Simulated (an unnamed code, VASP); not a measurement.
# Cross-check of CaF2 (Fluorite) between VASP and the unnamed code

One calculation is typed for both programs; each brings its own data sets and cutoff. How far apart do they land? The cell is taken from a series of VASP runs on this material, whose earlier steps may have relaxed, scaled or displaced it; both programs get it as it stands. Other levels of theory on this material are compared in a session of their own.

Calculated with the unnamed code; plane waves, with VASP 6.6.1 beside it; band structure at r2SCAN and band structure at LDA.

### 1. The starting structure

The structure is cubic, space group Fm-3m (No. 225). The conventional cell has a = 5.462 Å, b = 5.462 Å, c = 5.462 Å, α = 90.00°, β = 90.00°, γ = 90.00°. Ca has 8 F at 2.37 Å nearest. F has 4 Ca at 2.37 Å nearest. Farther neighbours and most contacts between anions are not listed.

### 2. VASP: band structure, r2SCAN

Levels along a path test the potential and the projectors away from the mesh points.

Lines of VASP's logs that name or quote its potential files are left out.

File INCAR:

```
SYSTEM = CaF2
PREC = Accurate
ENCUT = 460
EDIFF = 1E-06
NELM = 100
ISMEAR = 0
SIGMA = 0.03
LREAL = .FALSE.
ALGO = Normal
METAGGA = R2SCAN
LASPH = .TRUE.
NBANDS = 25
LORBIT = 11
LWAVE = .FALSE.
LCHARG = .FALSE.
KPAR = 4
```

File POSCAR:

```
CaF2
1.0
    0.0000000000      2.7310000000      2.7310000000
    2.7310000000      0.0000000000      2.7310000000
    2.7310000000      2.7310000000      0.0000000000
Ca F
1 2
Direct
    0.0000000000      0.0000000000      0.0000000000
    0.7500000000      0.7500000000      0.7500000000
    0.2500000000      0.2500000000      0.2500000000
```

File KPOINTS:

```
Automatic mesh
0
Gamma
8 8 8
0 0 0
```

File KPOINTS_OPT:

```
Line mode
10
Line-mode
Reciprocal
  0.00000000   0.00000000   0.00000000 GAMMA
  0.50000000   0.00000000   0.50000000 X

  0.50000000   0.00000000   0.50000000 X
  0.50000000   0.25000000   0.75000000 W

  0.50000000   0.25000000   0.75000000 W
  0.37500000   0.37500000   0.75000000 K

  0.37500000   0.37500000   0.75000000 K
  0.00000000   0.00000000   0.00000000 GAMMA

  0.00000000   0.00000000   0.00000000 GAMMA
  0.50000000   0.50000000   0.50000000 L

  0.50000000   0.50000000   0.50000000 L
  0.62500000   0.25000000   0.62500000 U

  0.62500000   0.25000000   0.62500000 U
  0.50000000   0.25000000   0.75000000 W

  0.50000000   0.25000000   0.75000000 W
  0.50000000   0.50000000   0.50000000 L

  0.50000000   0.50000000   0.50000000 L
  0.37500000   0.37500000   0.75000000 K

  0.62500000   0.25000000   0.62500000 U
  0.50000000   0.00000000   0.50000000 X
```

Potentials, in the order of the species: Ca_sv and F (PBE family, release 64).

Command:

```
$ mpirun -np 4 vasp_std
```

Numbers of over 12 decimals in the logs are rounded to 6 here.

What it wrote:

```text
[banner, memory and clock lines left out]
running    4 mpi-ranks, on    1 nodes
 distrk:  each k-point on    1 cores,    4 groups
 distr:  one band on    1 cores,    1 groups

 POSCAR found type information on POSCAR CaF
 POSCAR found :  2 types and       3 ions
|                                                                             |
|               ----> ADVICE to this user running VASP <----                  |
|                                                                             |
|     You enforced a specific xc type in the INCAR file but a different       |
|     [... a line on the potential file left out ...]
|     I HOPE YOU KNOW WHAT YOU ARE DOING!                                     |
|                                                                             |

 LDA part: xc-table for (None), standard interpolation
 POSCAR, INCAR and KPOINTS ok, starting setup
 FFT: planning ... GRIDC
 FFT: planning ... GRID_SOFT
 FFT: planning ... GRID
 WAVECAR not read
 entering main loop
       N       E                     dE             d eps       ncg     rms          rms(c)
DAV:   1     0.175713011244E+03    0.17571E+03   -0.12319E+04  1450   0.909E+02
DAV:   2    -0.248454993969E+02   -0.20056E+03   -0.19220E+03  1695   0.281E+02
DAV:   3    -0.335313441878E+02   -0.86858E+01   -0.86155E+01  1824   0.590E+01
DAV:   4    -0.337629830210E+02   -0.23164E+00   -0.23143E+00  1673   0.818E+00
DAV:   5    -0.337660056773E+02   -0.30227E-02   -0.30225E-02  1763   0.932E-01    0.700E+00
DAV:   6    -0.259362311168E+02    0.78298E+01   -0.17705E+00  1698   0.111E+01    0.303E+00
DAV:   7    -0.259599552352E+02   -0.23724E-01   -0.73974E-01  1605   0.544E+00    0.206E+00
DAV:   8    -0.259942146566E+02   -0.34259E-01   -0.35390E-01  1592   0.437E+00    0.136E+00
DAV:   9    -0.259585762709E+02    0.35638E-01   -0.12295E-01  1515   0.244E+00    0.118E-01
DAV:  10    -0.259586878729E+02   -0.11160E-03   -0.56373E-03  1613   0.564E-01    0.123E-01
DAV:  11    -0.259587818428E+02   -0.93970E-04   -0.12821E-03  1512   0.253E-01    0.438E-02
DAV:  12    -0.259587538789E+02    0.27964E-04   -0.64493E-05  1689   0.594E-02    0.153E-02
DAV:  13    -0.259587475521E+02    0.63268E-05   -0.23148E-05  1553   0.310E-02    0.292E-03
DAV:  14    -0.259587472934E+02    0.25870E-06   -0.35447E-07  1230   0.481E-03
   1 F= -.25958747E+02 E0= -.25958747E+02  d E =-.287871E-12
 Start KPOINTS_OPT (optional k-point list driver)
k-point batch [1-29\100]
       N       E                     dE             ncg
DAV:   1    -0.300653596674E+04   -0.24338E+05     1450
DAV:   2    -0.880895305065E+04   -0.58024E+04     1727
DAV:   3    -0.904539143565E+04   -0.23644E+03     1722
DAV:   4    -0.904978462085E+04   -0.43932E+01     1654
DAV:   5    -0.904987678606E+04   -0.92165E-01     1596
DAV:   6    -0.904987913773E+04   -0.23517E-02     1641
DAV:   7    -0.904987919977E+04   -0.62042E-04     1609
DAV:   8    -0.904987920136E+04   -0.15871E-05     1116
DAV:   9    -0.904987920146E+04   -0.10695E-06      828
[...]
k-point batch [88-100\100]
       N       E                     dE             ncg
DAV:   1     0.115160050558E+05   -0.13062E+05      650
DAV:   2     0.886779648923E+04   -0.26482E+04      796
DAV:   3     0.876092256454E+04   -0.10687E+03      779
DAV:   4     0.875898260426E+04   -0.19400E+01      687
DAV:   5     0.875894491432E+04   -0.37690E-01      739
DAV:   6     0.875894404474E+04   -0.86957E-03      703
DAV:   7     0.875894402145E+04   -0.23293E-04      744
DAV:   8     0.875894402086E+04   -0.58698E-06      478
```

Parts of OUTCAR (step 2):

```text
ion  position               nearest neighbor table
   1  0.000  0.000  0.000-   2 2.37   2 2.37   2 2.37   2 2.37   3 2.37   3 2.37   3 2.37   3 2.37

  LATTYP: Found a face centered cubic cell.
 ALAT       =     5.4620000000

 Subroutine GETGRP returns: Found 48 space group operations
 (whereof 48 operations were pure point group operations)

The static configuration has the point symmetry O_h .

 Found     29 irreducible k-points:

   k-points           NKPTS =     29   k-points in BZ     NKDIM =     29   number of bands    NBANDS=     25

   dimension x,y,z NGX =    28 NGY =   28 NGZ =   28
   dimension x,y,z NGXF=    56 NGYF=   56 NGZF=   56

   ENCUT  =  460.0 eV  33.81 Ry    5.81 a.u.   6.75  6.75  6.75*2*pi/ulx,y,z

   NELECT =      24.0000    total number of electrons

 k-points in reciprocal lattice and weights: Automatic mesh
   0.00000000  0.00000000  0.00000000       0.002
   0.12500000  0.00000000  0.00000000       0.016
   0.25000000  0.00000000  0.00000000       0.016
   0.37500000  0.00000000  0.00000000       0.016
   0.50000000  0.00000000  0.00000000       0.008
   0.12500000  0.12500000  0.00000000       0.012
   0.25000000  0.12500000  0.00000000       0.047
   0.37500000  0.12500000  0.00000000       0.047
   0.50000000  0.12500000  0.00000000       0.047
[...]
-0.37500000  0.50000000  0.12500000       0.023
  -0.25000000  0.50000000  0.25000000       0.012

 average (electrostatic) potential at core
       1 -49.7717       2 -81.2888       3 -81.2888

 E-fermi :  -1.4119

 k-point     1 :       0.0000    0.0000    0.0000
  band No.  band energies     occupation
    ...
      8      -3.6425      2.00000
      9      -3.6425      2.00000
     10      -1.8031      2.00000
     11      -1.8031      2.00000
     12      -1.8031      2.00000
     13       6.4043      0.00000
     14       8.4622      0.00000
     15       8.4622      0.00000
     16      10.6166      0.00000
     17      10.6166      0.00000
    ...

 k-point     2 :       0.1250    0.0000    0.0000
  band No.  band energies     occupation
    ...
      8      -3.5722      2.00000
      9      -3.5163      2.00000
     10      -1.9766      2.00000
     11      -1.8731      2.00000
     12      -1.8731      2.00000
     13       6.7987      0.00000
     14       8.4904      0.00000
     15       8.4904      0.00000
     16      10.4656      0.00000
     17      10.5766      0.00000
    ...

 k-point     3 :       0.2500    0.0000    0.0000
  band No.  band energies     occupation
    ...
      8      -3.3883      2.00000
      9      -3.2189      2.00000
     10      -2.3455      2.00000
     11      -2.0523      2.00000
     12      -2.0523      2.00000
     13       7.6978      0.00000
     14       8.5587      0.00000
     15       8.5587      0.00000
     16      10.2128      0.00000
     17      10.4785      0.00000
    ...

  Total       -0.5026859     -0.5026859     -0.5026859     -0.0000000      0.0000000      0.0000000
  in kB      -19.7702497    -19.7702497    -19.7702497     -0.0000000      0.0000000      0.0000000
  external PRESSURE =     -19.7702497 kB  Pullay stress =       0.0000000 kB

  energy-cutoff  :      460.00
  volume of cell :       40.74
      direct lattice vectors                 reciprocal lattice vectors
     0.000000000  2.731000000  2.731000000    -0.183083120  0.183083120  0.183083120
     2.731000000  0.000000000  2.731000000     0.183083120 -0.183083120  0.183083120
     2.731000000  2.731000000  0.000000000     0.183083120  0.183083120 -0.183083120

 POSITION                                       TOTAL-FORCE (eV/Angst)
 -----------------------------------------------------------------------------------
      0.00000      0.00000      0.00000         0.000000      0.000000      0.000000
      4.09650      4.09650      4.09650         0.000000      0.000000     -0.000000
      1.36550      1.36550      1.36550        -0.000000     -0.000000      0.000000
 -----------------------------------------------------------------------------------
    total drift:                                0.000000      0.000000      0.000000

  FREE ENERGIE OF THE ION-ELECTRON SYSTEM (eV)
  ---------------------------------------------------
  free  energy   TOTEN  =       -25.9587472934 eV

  energy  without entropy=      -25.9587472934  energy(sigma->0) =      -25.95874729

 total charge
# of ion       s       p       d       tot
------------------------------------------
    1        2.017   5.870   0.196   8.083
    2        1.748   4.419   0.000   6.167
    3        1.748   4.419   0.000   6.167
--------------------------------------------------
tot          5.512  14.709   0.196  20.417

[... 3 further parts left out ...]
```

The run ends at a pressure of -1.98 GPa.

### 3. The unnamed code: band structure, r2SCAN

The unnamed code runs on its default PAW (the set named soft_2) files.

The same cell, functional, mesh and smearing now go to the unnamed code, which takes its cutoff from its data sets.

File input.yaml:

```yaml
crystal:
  lattice:
    - [0.0, 2.731, 2.731]
    - [2.731, 0.0, 2.731]
    - [2.731, 2.731, 0.0]
  atoms:
    - { symbol: Ca, position: [0.0, 0.0, 0.0] }
    - { symbol: F, position: [0.75, 0.75, 0.75] }
    - { symbol: F, position: [0.25, 0.25, 0.25] }
hamiltonian:
  xc: r2scan
  pseudopotentials: { kind: paw }
kpoints:
  mp_grid: { grid: [8, 8, 8] }
  band_path:
    path:
      - [0.0, 0.0, 0.0]
      - [0.16667, 0.0, 0.16667]
      - [0.33333, 0.0, 0.33333]
      - [0.5, 0.0, 0.5]
      - [0.5, 0.08333, 0.58333]
      - [0.5, 0.19444, 0.69444]
      - [0.5, 0.25, 0.75]
      - [0.45833, 0.29167, 0.75]
      - [0.40278, 0.34722, 0.75]
      - [0.375, 0.375, 0.75]
      - [0.20833, 0.20833, 0.41667]
      - [0.08333, 0.08333, 0.16667]
      - [0.0, 0.0, 0.0]
      - [0.22222, 0.22222, 0.22222]
      - [0.38889, 0.38889, 0.38889]
      - [0.51389, 0.47222, 0.51389]
      - [0.55556, 0.38889, 0.55556]
      - [0.61111, 0.27778, 0.61111]
      - [0.61111, 0.25, 0.63889]
      - [0.56944, 0.25, 0.68056]
      - [0.51389, 0.25, 0.73611]
      - [0.5, 0.27778, 0.72222]
      - [0.5, 0.38889, 0.61111]
      - [0.5, 0.47222, 0.52778]
      - [0.48611, 0.48611, 0.52778]
      - [0.43056, 0.43056, 0.63889]
      - [0.38889, 0.38889, 0.72222]
      - [0.59722, 0.19444, 0.59722]
      - [0.55556, 0.11111, 0.55556]
      - [0.5, 0.0, 0.5]
    npoints: 1
scf:
  occupations: { method: gaussian, width: 0.03 }
  n_extra_bands: 7
output:
  forces: true
  stress: true
  eigenvalues: true
  write_density: true
  write_potential: true
  elf: true
  volumetric_format: npy
```

Command:

```
$ dft run input.yaml --threads 2 --pin off --max-ram 4608MiB --backend cpu --events-out ev --progress --plain --runs-dir out
```

What it wrote:

```text
scf.n_extra_bands = 7 over 12 filled bands (N_el = 24.0): the run solves 19 bands
Engine: dft, aarch64-unknown-linux-gnu
Pseudopotentials: kind: paw
Pseudopotential: Ca, paw, valence charge 10, recommended cutoff 500 eV (meta_gga), Ca.paw
Pseudopotential: F, paw, valence charge 7, recommended cutoff 500 eV (meta_gga), F.paw
Functional definition: r2SCAN
  parameter k0 = 0.174
  parameter k1 = 0.065
  parameter a1 = 4.9479
  exchange = r2scan_x(k0 = k0, k1 = k1, a1 = a1)
  correlation = r2scan_c
Crystal: 3 atoms, lattice volume = 40.738 Å³
Basis set: ecut = 500 eV, 1037 PW (Γ), exchange–correlation on 120×120×120 points (64 copies of the dense FFT grid, shifted against one another)
Bands: 19, of which v1, the nominal top of the filled ones, is band 12 counted from 1 (11 counted from 0)
Symmetry: 48 space group operations
Space group: Fm-3m (ITA 225), of the structure as read, at distance tolerance 3.4e-5 Å
k-points: 29 of 512
Non-local potential: Ca, projectors of the file, l = 0: 3, l = 1: 2, l = 2: 2
Non-local potential: F, projectors of the file, l = 0: 2, l = 1: 2, l = 2: 1
PAW form: soft (Blöchl's): semilocal exchange-correlation on the pseudo side does not see the compensation charge
PAW frozen core: Ca, regenerated for the run's functional (the file was generated under x = pbe(κ = 0.804, μ = 0.219515), c = pbe(β = 0.066725))
PAW frozen core: F, regenerated for the run's functional (the file was generated under x = pbe(κ = 0.804, μ = 0.219515), c = pbe(β = 0.066725))
PAW one-centre angular grid: Ca, 302 points (default); XC on 160 Gauss nodes
PAW one-centre angular grid: F, 302 points (default); XC on 160 Gauss nodes
Initial density: superposition of atomic densities (neutral atoms: chi_scale 0, normalization atom), corrected by the library's trained network
Initial wavefunctions: pseudopotential atomic-orbital guess
Functional: x = r2scan, c = r2scan; τ floored in thin density (d = 2e-4 eV/Å³)
SCF iter   1: F=—  HF=-3448.048464 eV  |F-HF|=—  |Δ(HF+E_count)|=         —  Δρ=1.05e-2  dr2=4.38e-2  dr2_τ=7.03e-2  ethr=1.77e-3  ⟨swp⟩=7.0  Hψ=3406  notcnv=0
preconditioner: auto → none  [insulator: Δε(μ)=8.241 eV  Ē_g=21.145 eV  σ=0.030 eV  W_gap=1.00  n_scr=14 (ndim 8)  ℏωp=27.3 eV  f_vac=0.116  D(μ)=0.00/eV (n_scr^D=0)  ε∞_Penn≈2.7]
SCF iter   2: F=—  HF=-3448.119720 eV  |F-HF|=—  |Δ(HF+E_count)|=   7.13e-2  Δρ=6.93e-3  dr2=6.85e-3  dr2_τ=1.83e-3  ethr=1.83e-4  ⟨swp⟩=2.9  Hψ=1348  notcnv=0  defer=34
SCF iter   3: F=—  HF=-3448.117968 eV  |F-HF|=—  |Δ(HF+E_count)|=   1.75e-3  Δρ=1.89e-3  dr2=4.90e-4  dr2_τ=1.19e-4  ethr=2.86e-5  ⟨swp⟩=2.1  Hψ=961  notcnv=0  defer=34
SCF iter   4: F=—  HF=-3448.117926 eV  |F-HF|=—  |Δ(HF+E_count)|=   4.16e-5  Δρ=3.53e-4  dr2=1.80e-5  dr2_τ=6.46e-6  ethr=2.04e-6  ⟨swp⟩=1.2  Hψ=550  notcnv=0  defer=34
SCF iter   5: F=—  HF=-3448.117930 eV  |F-HF|=—  |Δ(HF+E_count)|=   3.81e-6  Δρ=2.81e-5  dr2=9.64e-8  dr2_τ=2.99e-8  ethr=7.52e-8  ⟨swp⟩=2.0  Hψ=633  notcnv=0  defer=34
SCF iter   6: F=-3448.117930 eV  HF=-3448.117930 eV  |F-HF|=3.68e-9  |Δ(HF+E_count)|=   1.11e-7  Δρ=4.02e-6  dr2=4.52e-9  dr2_τ=1.01e-9  ethr=4.02e-10  ⟨swp⟩=10.1  Hψ=3347  notcnv=0
SCF 1 converged in 6 iterations: F = -3448.117930 eV  dr2 = 4.52e-9
  greatest PAW one-centre occupation: 0.995 electrons in one spin orbital (limit 2), on the Ca atom at site 0 (counted from 0), in its partial waves of l = 0
NSCF: frozen V_eff on 30 k-points
SCF converged after 6 iterations
Free energy (F): -3448.117930 eV
Harris-Foulkes:  -3448.117930 eV  (|F-HF|=3.68e-9)
Internal energy: -3448.117930 eV  (E = F + TS)
E sigma→0 (E₀):  -3448.117930 eV
Fermi energy:    6.724361 eV
--- Per-component energies (eV) ---
  E_band       = -209.397528
  E_kinetic    = 696.626099
  E_local      = -1790.447280  (includes V_loc(G=0)·N_el)
  E_nonlocal   = 208.344268
  E_hartree    = 638.310325
  E_xc         = -297.386930
  E_vxc        = -429.371038  (∫ρ·V_xc dr)
  E_paw        = -1269.892691  (= ΣΔE_a)
  E_vpaw       = -200.105909  (= ΣTr[D̂ρ^β])
  E_aug_tail   = 0.002090  (compensation charges beyond the density's cutoff)
  E_vtau       = 28.933302  (kinetic-family band-sum trace: ∫τ·v_τ [+ j·A + Jᵃ·Aᵃ] dr)
  E_ewald      = -1633.390363
  E_core_change = -0.283448  (= ΣΔE_core)
  E_smearing   = -0.000000  (= −TS)
  E_closure    = -0.000000  (closes the sum)
  Σ components = -3448.117930   (vs F -3448.117930, Δ=0.00e0)
--- Forces (eV/Å), atoms counted from 1 ---
  atom   1  Ca    -0.00000000     0.00000000     0.00000000
  atom   2  F      0.00000000    -0.00000000     0.00000000
  atom   3  F     -0.00000000    -0.00000000     0.00000000
  max |Σ_I F_I| component: 9.25e-18 eV/Å
--- Stress (GPa, compression-positive) ---
       -1.093011      -0.000000      -0.000000
       -0.000000      -1.093011      -0.000000
        0.000000      -0.000000      -1.093011
  P = ⅓ Tr σ = -1.0930 GPa (-10.930 kbar)
--- Band table (eV; the first three rows and the last of 29) ---
  k-point 0: bands = [... 8 lower, 0.6510, 2.4873, 2.4873, 2.4873, 10.7026, 12.7380, 12.7380, 14.9100, ... 3 higher]
  k-point 1: bands = [... 8 lower, 0.7760, 2.3135, 2.4172, 2.4172, 11.0973, 12.7662, 12.7662, 14.7587, ... 3 higher]
  k-point 2: bands = [... 8 lower, 1.0715, 1.9450, 2.2373, 2.2373, 11.9976, 12.8339, 12.8339, 14.5062, ... 3 higher]
  k-point 28: bands = [... 8 lower, 1.7058, 1.7058, 2.4801, 2.6528, 11.8289, 13.3019, 13.6062, 13.6062, ... 3 higher]
```

The job ended after 2.7 s (2 threads of Arm Neoverse V1, shared host; peak memory 0.41 GiB; 5.1 s of CPU time).

### 4. Comparison

Known differences besides the potentials themselves: VASP keeps PBE cores, the unnamed code makes them for the functional; the cutoff is 500 eV in the unnamed code and 460 eV in VASP. Total energies have different zeros and are not compared.

The two programs side by side:

```csv
quantity,unnamed code,VASP,difference
pressure (GPa),-1.09,-1.98,+0.88
pressure without the unnamed code's Pulay correction (GPa),-1.20,-1.98,+0.77
gap over the path points (eV),7.957,7.950,+0.007
```

Levels at points of the path, from each program's valence-band top (eV; 4 filled, then empty):

```csv
k (reciprocal lattice),unnamed code,VASP
0.000 0.000 0.000,-2.10 -0.26 -0.26 -0.26 7.96 9.99 9.99,-2.10 -0.26 -0.26 -0.26 7.95 10.01 10.01
0.167 0.000 0.167,-1.63 -0.97 -0.24 -0.24 8.83 9.91 10.20,-1.63 -0.97 -0.24 -0.24 8.82 9.93 10.22
0.333 0.000 0.333,-1.80 -0.59 -0.29 -0.29 9.07 10.65 10.97,-1.80 -0.59 -0.29 -0.29 9.07 10.68 10.97
0.500 0.000 0.500,-1.66 -0.35 -0.35 0.00 8.75 10.45 10.91,-1.65 -0.35 -0.35 0.00 8.76 10.44 10.93
0.500 0.083 0.583,-1.58 -0.45 -0.34 -0.02 8.82 10.49 10.83,-1.57 -0.45 -0.34 -0.02 8.83 10.48 10.86
0.500 0.194 0.694,-1.26 -0.81 -0.28 -0.08 9.04 10.61 10.69,-1.25 -0.81 -0.28 -0.08 9.04 10.63 10.69
0.500 0.250 0.750,-1.04 -1.04 -0.27 -0.09 9.08 10.56 10.86,-1.04 -1.04 -0.27 -0.09 9.09 10.58 10.85
0.458 0.292 0.750,-1.21 -0.87 -0.29 -0.10 9.07 10.57 10.73,-1.21 -0.87 -0.29 -0.10 9.07 10.59 10.73
0.403 0.347 0.750,-1.44 -0.68 -0.40 -0.10 9.03 10.61 10.64,-1.44 -0.68 -0.40 -0.10 9.03 10.63 10.64
0.375 0.375 0.750,-1.51 -0.63 -0.44 -0.10 9.02 10.62 10.63,-1.50 -0.63 -0.44 -0.10 9.02 10.63 10.64
```

Among the levels compared at these points, filled levels agree within 5 meV and empty ones within 25 meV. The unnamed code's pressure holds a Pulay correction of 0.11 GPa; VASP's holds none.

(Continued in part 2 of 2.)

[Lines on the potential files, build, host, timing and source positions are cut from VASP's logs without a mark.]

[Logs are printed without paths, hosts, clocks, repeated set-up lines and the standing remarks that a program may print on its own settings, such as how far it seeks lower states.]

[Hosts, paths, dates, database ids (printed as entryN), source tags and the programs' standing remarks are cut or masked in the printed files.]
